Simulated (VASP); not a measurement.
# AsP (R3m) in VASP: notebook

Runs on AsP. Level: PBEsol. Tasks: single point.

Everything below comes from runs of VASP 6.6.1. Logs are shortened: lines on timing, memory, paths and dates and some standing lists are left out, and cuts for length are marked.

## 1. The cell of the first run

Symmetry: R3m, No. 160, trigonal system. Conventional cell: a = 3.619 Å, b = 3.619 Å, c = 9.799 Å, α = 90.00°, β = 90.00°, γ = 120.00°. P (site symmetry 3m) has 6 As at 2.42 to 2.93 Å within 3.2 Å. As (site symmetry 3m) has 6 P at 2.42 to 2.93 Å within 3.2 Å.

## 2. Single point, PBEsol

Input file INCAR:

```
PREC = Accurate ; ENCUT = 500
EDIFF = 1E-6 ; ISMEAR = -1
SIGMA = 0.1 ; LREAL = F
LASPH = T ; NELM = 120
ALGO = Normal ; ISIF = 2
LWAVE = F ; LCHARG = F
GGA = PS ; NBANDS = 12
GGA_COMPAT = F
```

Input file KPOINTS:

```
Automatic mesh
0
Gamma
  6 6 6
```

Input file POSCAR:

```
AsP
1.0
    3.8775588520      0.0000000000      0.0000000000
    2.1887234537      3.2007737023      0.0000000000
    2.1887234537      1.1548437938      2.9851780693
P As
1 1
Direct
    0.7712791953      0.7712791953      0.7712791953
    0.2287208047      0.2287208047      0.2287208047
```

Potentials or basis: VASP PAW PBE potentials, release 64 (P, As).

Launch:

```
$ cat potpaw_PBE.64/P/POTCAR potpaw_PBE.64/As/POTCAR > POTCAR
$ mpirun -np 1 vasp_std > vasp.out
```

OUTCAR:

```text
PREC = Accurate
   ENCUT = 500
   EDIFF = 1E-6
   ISMEAR = -1
   LREAL = F
   LASPH = T
   NELM = 120
   ISIF = 2
   GGA = PS

 ion  position               nearest neighbor table
   1  0.771  0.771  0.771-   2 2.42   2 2.42   2 2.42   2 2.93   2 2.93   2 2.93
   2  0.229  0.229  0.229-   1 2.42   1 2.42   1 2.42   1 2.93   1 2.93   1 2.93

  LATTYP: Found a trigonal (rhomboedric) cell.
 ALAT       =     3.8775588519
 COS(alpha) =     0.5644591191

  Lattice vectors:

 A1 = (   3.8775588520,   0.0000000000,   0.0000000000)
 A2 = (   2.1887234537,   3.2007737023,   0.0000000000)
 A3 = (   2.1887234537,   1.1548437938,   2.9851780693)

Analysis of symmetry for initial positions (statically):
=====================================================================
 Subroutine PRICEL returns:
 Original cell was already a primitive cell.

 Routine SETGRP: Setting up the symmetry group for a
 trigonal (rhombohedral) supercell.

 Subroutine GETGRP returns: Found  6 space group operations
 (whereof  6 operations were pure point group operations)
 out of a pool of 12 trial point group operations.

The static configuration has the point symmetry C_3v.

Analysis of symmetry for dynamics (positions and initial velocities):
=====================================================================
 Subroutine PRICEL returns:
 Original cell was already a primitive cell.

 Routine SETGRP: Setting up the symmetry group for a
 trigonal (rhombohedral) supercell.

 Subroutine GETGRP returns: Found  6 space group operations
 (whereof  6 operations were pure point group operations)
 out of a pool of 12 trial point group operations.

The dynamic configuration has the point symmetry C_3v.

 Subroutine INISYM returns: Found  6 space group operations
 (whereof  6 operations are pure point group operations),
 and found     1 'primitive' translations

----------------------------------------------------------------------------------------

                                     Primitive cell

  volume of cell :      37.0496

  direct lattice vectors                    reciprocal lattice vectors
     3.877558852  0.000000000  0.000000000     0.257894216 -0.176350836 -0.120864298
     2.188723454  3.200773702  0.000000000     0.000000000  0.312424461 -0.120864298
     2.188723454  1.154843794  2.985178069     0.000000000  0.000000000  0.334988392

  length of vectors
     3.877558852  3.877558852  3.877558852     0.334988392  0.334988392  0.334988392

  position of ions in fractional coordinates (direct lattice)
     0.771279195  0.771279195  0.771279195
     0.228720805  0.228720805  0.228720805

  ion indices of the primitive-cell ions
   primitive index   ion index
                 1           1
                 2           2

----------------------------------------------------------------------------------------

 KPOINTS: Automatic mesh

Automatic generation of k-mesh.
 Grid dimensions read from file:
 generate k-points for:    6    6    6

 Generating k-lattice:

  Cartesian coordinates                     Fractional coordinates (reciprocal lattice)
     0.042982369 -0.029391806 -0.020144050     0.166666667  0.000000000  0.000000000
     0.000000000  0.052070744 -0.020144050     0.000000000  0.166666667  0.000000000
     0.000000000  0.000000000  0.055831399     0.000000000  0.000000000  0.166666667

  Length of vectors
     0.055831399  0.055831399  0.055831399

  Shift w.r.t. Gamma in fractional coordinates (k-lattice)
     0.000000000  0.000000000  0.000000000

 Subroutine IBZKPT returns following result:
 ===========================================

 Found     32 irreducible k-points:

 Following reciprocal coordinates:
            Coordinates               Weight
  0.000000  0.000000  0.000000      1.000000
  0.166667  0.000000  0.000000      6.000000
  0.333333  0.000000  0.000000      6.000000
  0.500000  0.000000  0.000000      3.000000
  0.166667  0.166667 -0.000000      6.000000
  0.333333  0.166667  0.000000     12.000000
[... 16 lines left out ...]
  0.500000  0.500000  0.166667      6.000000
 -0.333333  0.500000  0.166667     12.000000
 [... further k-points ...]
   k-points           NKPTS =     32   k-points in BZ     NKDIM =     32   number of bands    NBANDS=     12
   number of dos      NEDOS =    301   number of ions     NIONS =      2
   total plane-waves  NPLWV =  21952
   dimension x,y,z NGX =    28 NGY =   28 NGZ =   28
   dimension x,y,z NGXF=    56 NGYF=   56 NGZF=   56
   ions per type =               1   1
   NGX,Y,Z   is equivalent  to a cutoff of  12.00, 12.00, 12.00 a.u.
   NGXF,Y,Z  is equivalent  to a cutoff of  24.01, 24.01, 24.01 a.u.
 SYSTEM =  unknown system
   PREC   = accura    normal or accurate (medium, high low for compatibility)
   ISTART =      0    job   : 0-new  1-cont  2-samecut
   ICHARG =      2    charge: 1-file 2-atom 10-const
   ISPIN  =      1    spin polarized calculation?
   LNONCOLLINEAR =      F non collinear calculations
   LSORBIT =      F    spin-orbit coupling
   LASPH  =      T    aspherical Exc in radial PAW
   ENCUT  =  500.0 eV  36.75 Ry    6.06 a.u.   7.07  7.07  7.07*2*pi/ulx,y,z
   NELM   =    120;   NELMIN=  2; NELMDL= -5     # of ELM steps
   EDIFF  = 0.1E-05   stopping-criterion for ELM
   LREAL  =      F    real-space projection
   EDIFFG = 0.1E-04   stopping-criterion for IOM
   NSW    =      0    number of steps for IOM
   IBRION =     -1    ionic relax: 0-MD 1-quasi-New 2-CG
   NFREE  =      0    steps in history (QN), initial steepest desc. (CG)
   ISIF   =      2    stress and relaxation
   ISYM   =      2    0-nonsym 1-usesym 2-fastsym
   POTIM  = 0.5000    time-step for ionic-motion
   TEBEG  =    0.0;   TEEND  =   0.0 temperature during run
   PSTRESS=    0.0 pullay stress
   NELECT =      10.0000    total number of electrons
   NUPDOWN=      -1.0000    fix difference up-down
   EMIN   =  10.00;   EMAX   =-10.00  energy-range for DOS
   EFERMI =   0.00;   METHOD = LEGACY
   ISMEAR =    -1;   SIGMA  =   0.10  broadening in eV -4-tet -1-fermi 0-gaus
   EFERMI_NEDOS =   21; number of points for ismear=-14 and -15
   IALGO  =     38    algorithm
   IMIX   =      4    mixing-type and parameters
     AMIX     =   0.40;   BMIX     =  1.00
     AMIX_MAG =   1.60;   BMIX_MAG =  1.00
  volume/ion in A,a.u.               =      18.52       125.01
  Fermi-wavevector in a.u.,A,eV,Ry     =   1.057987  1.999305 15.229495  1.119336
  Thomas-Fermi vector in A             =   2.193280
   LORBIT       =      0    0 simple, 1 ext, 2 COOP (PROOUT), +10 PAW based schemes
   GGA     = PS    functional components
   LHFCALC =     F    Hartree Fock is set to
   AEXX    =    0.0000 exact exchange contribution
   IVDW    =     0    specifies the selected vdW correction
   LEPSILON=     F    determine dielectric tensor
   LRPA    =     F    only Hartree local field effects (RPA)
 non-spin polarized calculation
  energy-cutoff  :      500.00
  volume of cell :       37.05
 maximum number of plane-waves:       984
   NGX = 15   NGY = 15   NGZ = 15

 number of electron      10.0000001 magnetization

 Free energy of the ion-electron system (eV)
  ---------------------------------------------------
  ext. energy  EPLUGINS =         0.00000000
  ---------------------------------------------------
  free energy    TOTEN  =       -10.83329488 eV

  energy without entropy =      -10.82595980  energy(sigma->0) =      -10.82962734

 E-fermi :   7.1564     XC(G=0): -10.5415

 val. band max:        6.7652493596   @ k =   0.5000   0.0000   0.0000
 cond. band min:       7.1814510706   @ k =   0.5000   0.0000   0.0000
 fundamental gap:      0.4162017110
 Fermi energy:         7.1563860118

 k-point     1 :       0.0000    0.0000    0.0000
  band No.  band energies     occupation
      1      -8.6802      2.00000
      2       2.4346      2.00000
      3       4.2790      2.00000
      4       4.6549      2.00000
      5       4.6549      2.00000
      6       8.7928      0.00000
      7      10.0234      0.00000
      8      10.0234      0.00000
      9      13.1919      0.00000
     10      13.1919      0.00000
     11      13.9888      0.00000
     12      14.9728      0.00000

 k-point     2 :       0.1667    0.0000    0.0000
  band No.  band energies     occupation
      1      -8.2697      2.00000
      2       0.6038      2.00000
      3       4.1835      2.00000
      4       4.4219      2.00000
      5       5.2684      2.00000
      6       8.9049      0.00000
      7       9.4863      0.00000
      8       9.5836      0.00000
      9      12.1956      0.00000
     10      13.0677      0.00000
     11      13.1877      0.00000
     12      17.3390      0.00000

 k-point     3 :       0.3333    0.0000    0.0000
  band No.  band energies     occupation
      1      -7.0669      2.00000
      2      -2.2699      2.00000
      3       4.0649      2.00000
      4       4.0887      2.00000
      5       5.9998      1.99998
      6       7.7467      0.00545
      7       8.0011      0.00043
      8       8.3139      0.00002
      9      13.8069      0.00000
     10      14.7056      0.00000
     11      15.4239      0.00000
     12      20.0249      0.00000

 k-point     4 :       0.5000    0.0000    0.0000
  band No.  band energies     occupation
      1      -5.5879      2.00000
      2      -4.3817      2.00000
      3       3.9252      2.00000
      4       4.1828      2.00000
      5       6.6355      1.98912
      6       6.7652      1.96076
      7       7.1815      0.87533
      8       7.8163      0.00272
      9      16.2245      0.00000
     10      16.5525      0.00000
     11      18.3810      0.00000
     12      18.5647      0.00000

 k-point     5 :       0.1667    0.1667   -0.0000
  band No.  band energies     occupation
      1      -8.1708      2.00000
      2       0.6171      2.00000
      3       3.2933      2.00000
      4       3.8490      2.00000
      5       6.0656      1.99996
      6       8.2471      0.00004
      7       9.2368      0.00000
      8      10.8192      0.00000
      9      12.3427      0.00000
     10      13.9453      0.00000
     11      14.1185      0.00000
     12      15.9841      0.00000
[... 228 lines left out ...]
      1      -5.1631      2.00000
      2      -3.6871      2.00000
      3       1.2021      2.00000
      4       1.2930      2.00000
      5       5.7950      2.00000
      6       7.8949      0.00124
      7      11.3560      0.00000
      8      11.9009      0.00000
      9      13.6076      0.00000
     10      14.5736      0.00000
     11      19.1036      0.00000
     12      19.7136      0.00000

 k-point    22 :      -0.1667    0.3333    0.1667
  band No.  band energies     occupation
      1      -6.0713      2.00000
      2      -2.6984      2.00000
      3       1.3340      2.00000
      4       2.6818      2.00000
      5       4.6096      2.00000
      6       8.5052      0.00000
      7      10.3518      0.00000
      8      10.8467      0.00000
      9      13.2366      0.00000
     10      16.6178      0.00000
     11      17.2989      0.00000
     12      19.0036      0.00000

 k-point    23 :       0.5000    0.5000    0.1667
  band No.  band energies     occupation
      1      -5.9898      2.00000
      2      -2.2628      2.00000
      3       0.2188      2.00000
      4       2.6852      2.00000
      5       3.5225      2.00000
      6       8.9107      0.00000
      7      11.4645      0.00000
      8      13.3711      0.00000
      9      13.7031      0.00000
     10      17.9673      0.00000
     11      18.0692      0.00000
     12      18.6738      0.00000

 k-point    24 :      -0.3333    0.5000    0.1667
  band No.  band energies     occupation
      1      -5.1288      2.00000
      2      -3.1059      2.00000
      3       0.1343      2.00000
      4       1.2146      2.00000
      5       4.6450      2.00000
      6       9.2835      0.00000
      7      10.5495      0.00000
      8      13.7933      0.00000
      9      14.0047      0.00000
     10      15.6864      0.00000
     11      18.8194      0.00000
     12      19.9104      0.00000

 [... further k-points ...]
[... 5 lines left out ...]
  --------------------------------------------------------------------------------------
  -------------------------------------------------------------------------------------
  Total       -0.0069367      0.0897198      0.1094941     -0.0706749     -0.0255575     -0.0484380
  in kB       -0.2999733      3.8798523      4.7349743     -3.0562737     -1.1052108     -2.0946562
  external PRESSURE =       2.7716178 kB  Pullay stress =       0.0000000 kB

 VOLUME and BASIS-vectors are now :
 -----------------------------------------------------------------------------
  energy-cutoff  :      500.00
  volume of cell :       37.05
      direct lattice vectors                 reciprocal lattice vectors
     3.877558852  0.000000000  0.000000000     0.257894216 -0.176350836 -0.120864298
     2.188723454  3.200773702  0.000000000     0.000000000  0.312424461 -0.120864298
     2.188723454  1.154843794  2.985178069     0.000000000  0.000000000  0.334988392

 POSITION                                       TOTAL-FORCE (eV/Angst)
 -----------------------------------------------------------------------------------
      6.36691      3.35940      2.30241        -0.025054     -0.013219     -0.009060
      1.88809      0.99622      0.68277         0.025054      0.013219      0.009060
 -----------------------------------------------------------------------------------
    total drift:                                0.000049      0.000026      0.000018

  FREE ENERGIE OF THE ION-ELECTRON SYSTEM (eV)
  ---------------------------------------------------
  free  energy   TOTEN  =       -10.8332948767 eV

  energy  without entropy=      -10.8259598049  energy(sigma->0) =      -10.82962734
```

Run time: 17 s. Hardware: 1 thread of Intel Xeon Platinum 8375C at 2.90GHz (Ice Lake), shared host; peak memory 0.16 GiB.

Results:

| Item | Value |
| --- | --- |
| Free energy | -10.8333 eV |
| Pressure | 0.3 GPa |
| Largest force | 0.030 eV/Å |
| Band gap on the k mesh | zero (band 5 reaches 7.32 eV, above the bottom of band 6 at 6.77 eV) |

Forces on the atoms (eV/Å):
```
P   -0.025 -0.013 -0.009
As   0.025  0.013  0.009
```

Levels at points of the mesh, in eV from the Fermi level:
```csv
k point,band 3,band 4,band 5,band 6,band 7,band 8
"(0.00, 0.00, 0.00)",-2.88,-2.50,-2.50,1.64,2.87,2.87
"(0.50, 0.00, 0.00)",-3.23,-2.97,-0.52,-0.39,0.03,0.66
"(0.50, 0.50, 0.00)",-6.74,-4.95,-4.87,0.79,5.77,6.93
"(0.50, 0.50, 0.50)",-2.26,-2.26,-0.40,0.10,0.10,1.81
```

Caveat: the PAW data sets were made with another functional, which shifts forces and pressure a little.

## 3. Single point, PBEsol

This run uses another cell than the first one, of 19.56 Å³/atom, 1.056 times its volume.

Input file INCAR:

```
SYSTEM = AsP
PREC = Accurate
ENCUT = 500
EDIFF = 1E-6
ISMEAR = -1
SIGMA = 0.1
LREAL = .FALSE.
LASPH = .TRUE.
NELM = 120
ALGO = Normal
ISIF = 2
LWAVE = .FALSE.
LCHARG = .FALSE.
GGA = PS
NBANDS = 12
GGA_COMPAT = .FALSE.
```

Input file KPOINTS:

```
regular mesh
0
G
  6 6 6
  0 0 0
```

Input file POSCAR:

```
AsP
1.0
    3.9485640000      0.0000000000      0.0000000000
    2.2288029570      3.2593856846      0.0000000000
    2.2288029570      1.1759910820      3.0398421037
P As
1 1
Direct
    0.7725230000      0.7725230000      0.7725230000
    0.2274770000      0.2274770000      0.2274770000
```

Potentials or basis: VASP PAW PBE potentials, release 64 (P, As).

Launch:

```
$ cat potpaw_PBE.64/P/POTCAR potpaw_PBE.64/As/POTCAR > POTCAR
$ mpirun -np 1 vasp_std > vasp.out
```

It took 22 s on 1 thread of Intel Xeon Platinum 8375C at 2.90GHz (Ice Lake), shared host; peak memory 0.16 GiB.

It converged, with:

```
Free energy            : -10.8127 eV
Pressure               : -3.5 GPa
Largest force          : 0.113 eV/Å
Band gap on the k mesh : zero (band 5 reaches 6.49 eV, above the bottom of band 6 at 6.10 eV)
```

Forces on the atoms (eV/Å):
```
P    0.095  0.050  0.034
As  -0.095 -0.050 -0.034
```

Stress tensor (GPa, compression positive):
```
-3.20  0.27  0.19
 0.27 -3.57  0.10
 0.19  0.10 -3.65
```

Levels at points of the mesh, in eV from the Fermi level:
| k point | band 1 | band 2 | band 3 | band 4 | band 5 | band 6 | band 7 | band 8 | band 9 | band 10 |
| --- | --- | --- | --- | --- | --- | --- | --- | --- | --- | --- |
| (0.00, 0.00, 0.00) | -15.32 | -4.99 | -2.60 | -2.40 | -2.40 | 1.54 | 2.77 | 2.77 | 6.17 | 6.17 |
| (0.50, 0.00, 0.00) | -12.43 | -11.18 | -3.12 | -2.81 | -0.48 | -0.35 | 0.18 | 0.88 | 9.07 | 9.26 |
| (0.50, 0.50, 0.00) | -12.30 | -9.52 | -6.37 | -4.60 | -4.57 | 0.97 | 5.50 | 6.75 | 7.38 | 9.76 |
| (0.50, 0.50, 0.50) | -13.71 | -10.17 | -2.18 | -2.18 | -0.61 | 0.24 | 0.24 | 1.72 | 8.20 | 9.82 |

Caveat: the PAW data sets were made with another functional, which shifts forces and pressure a little.
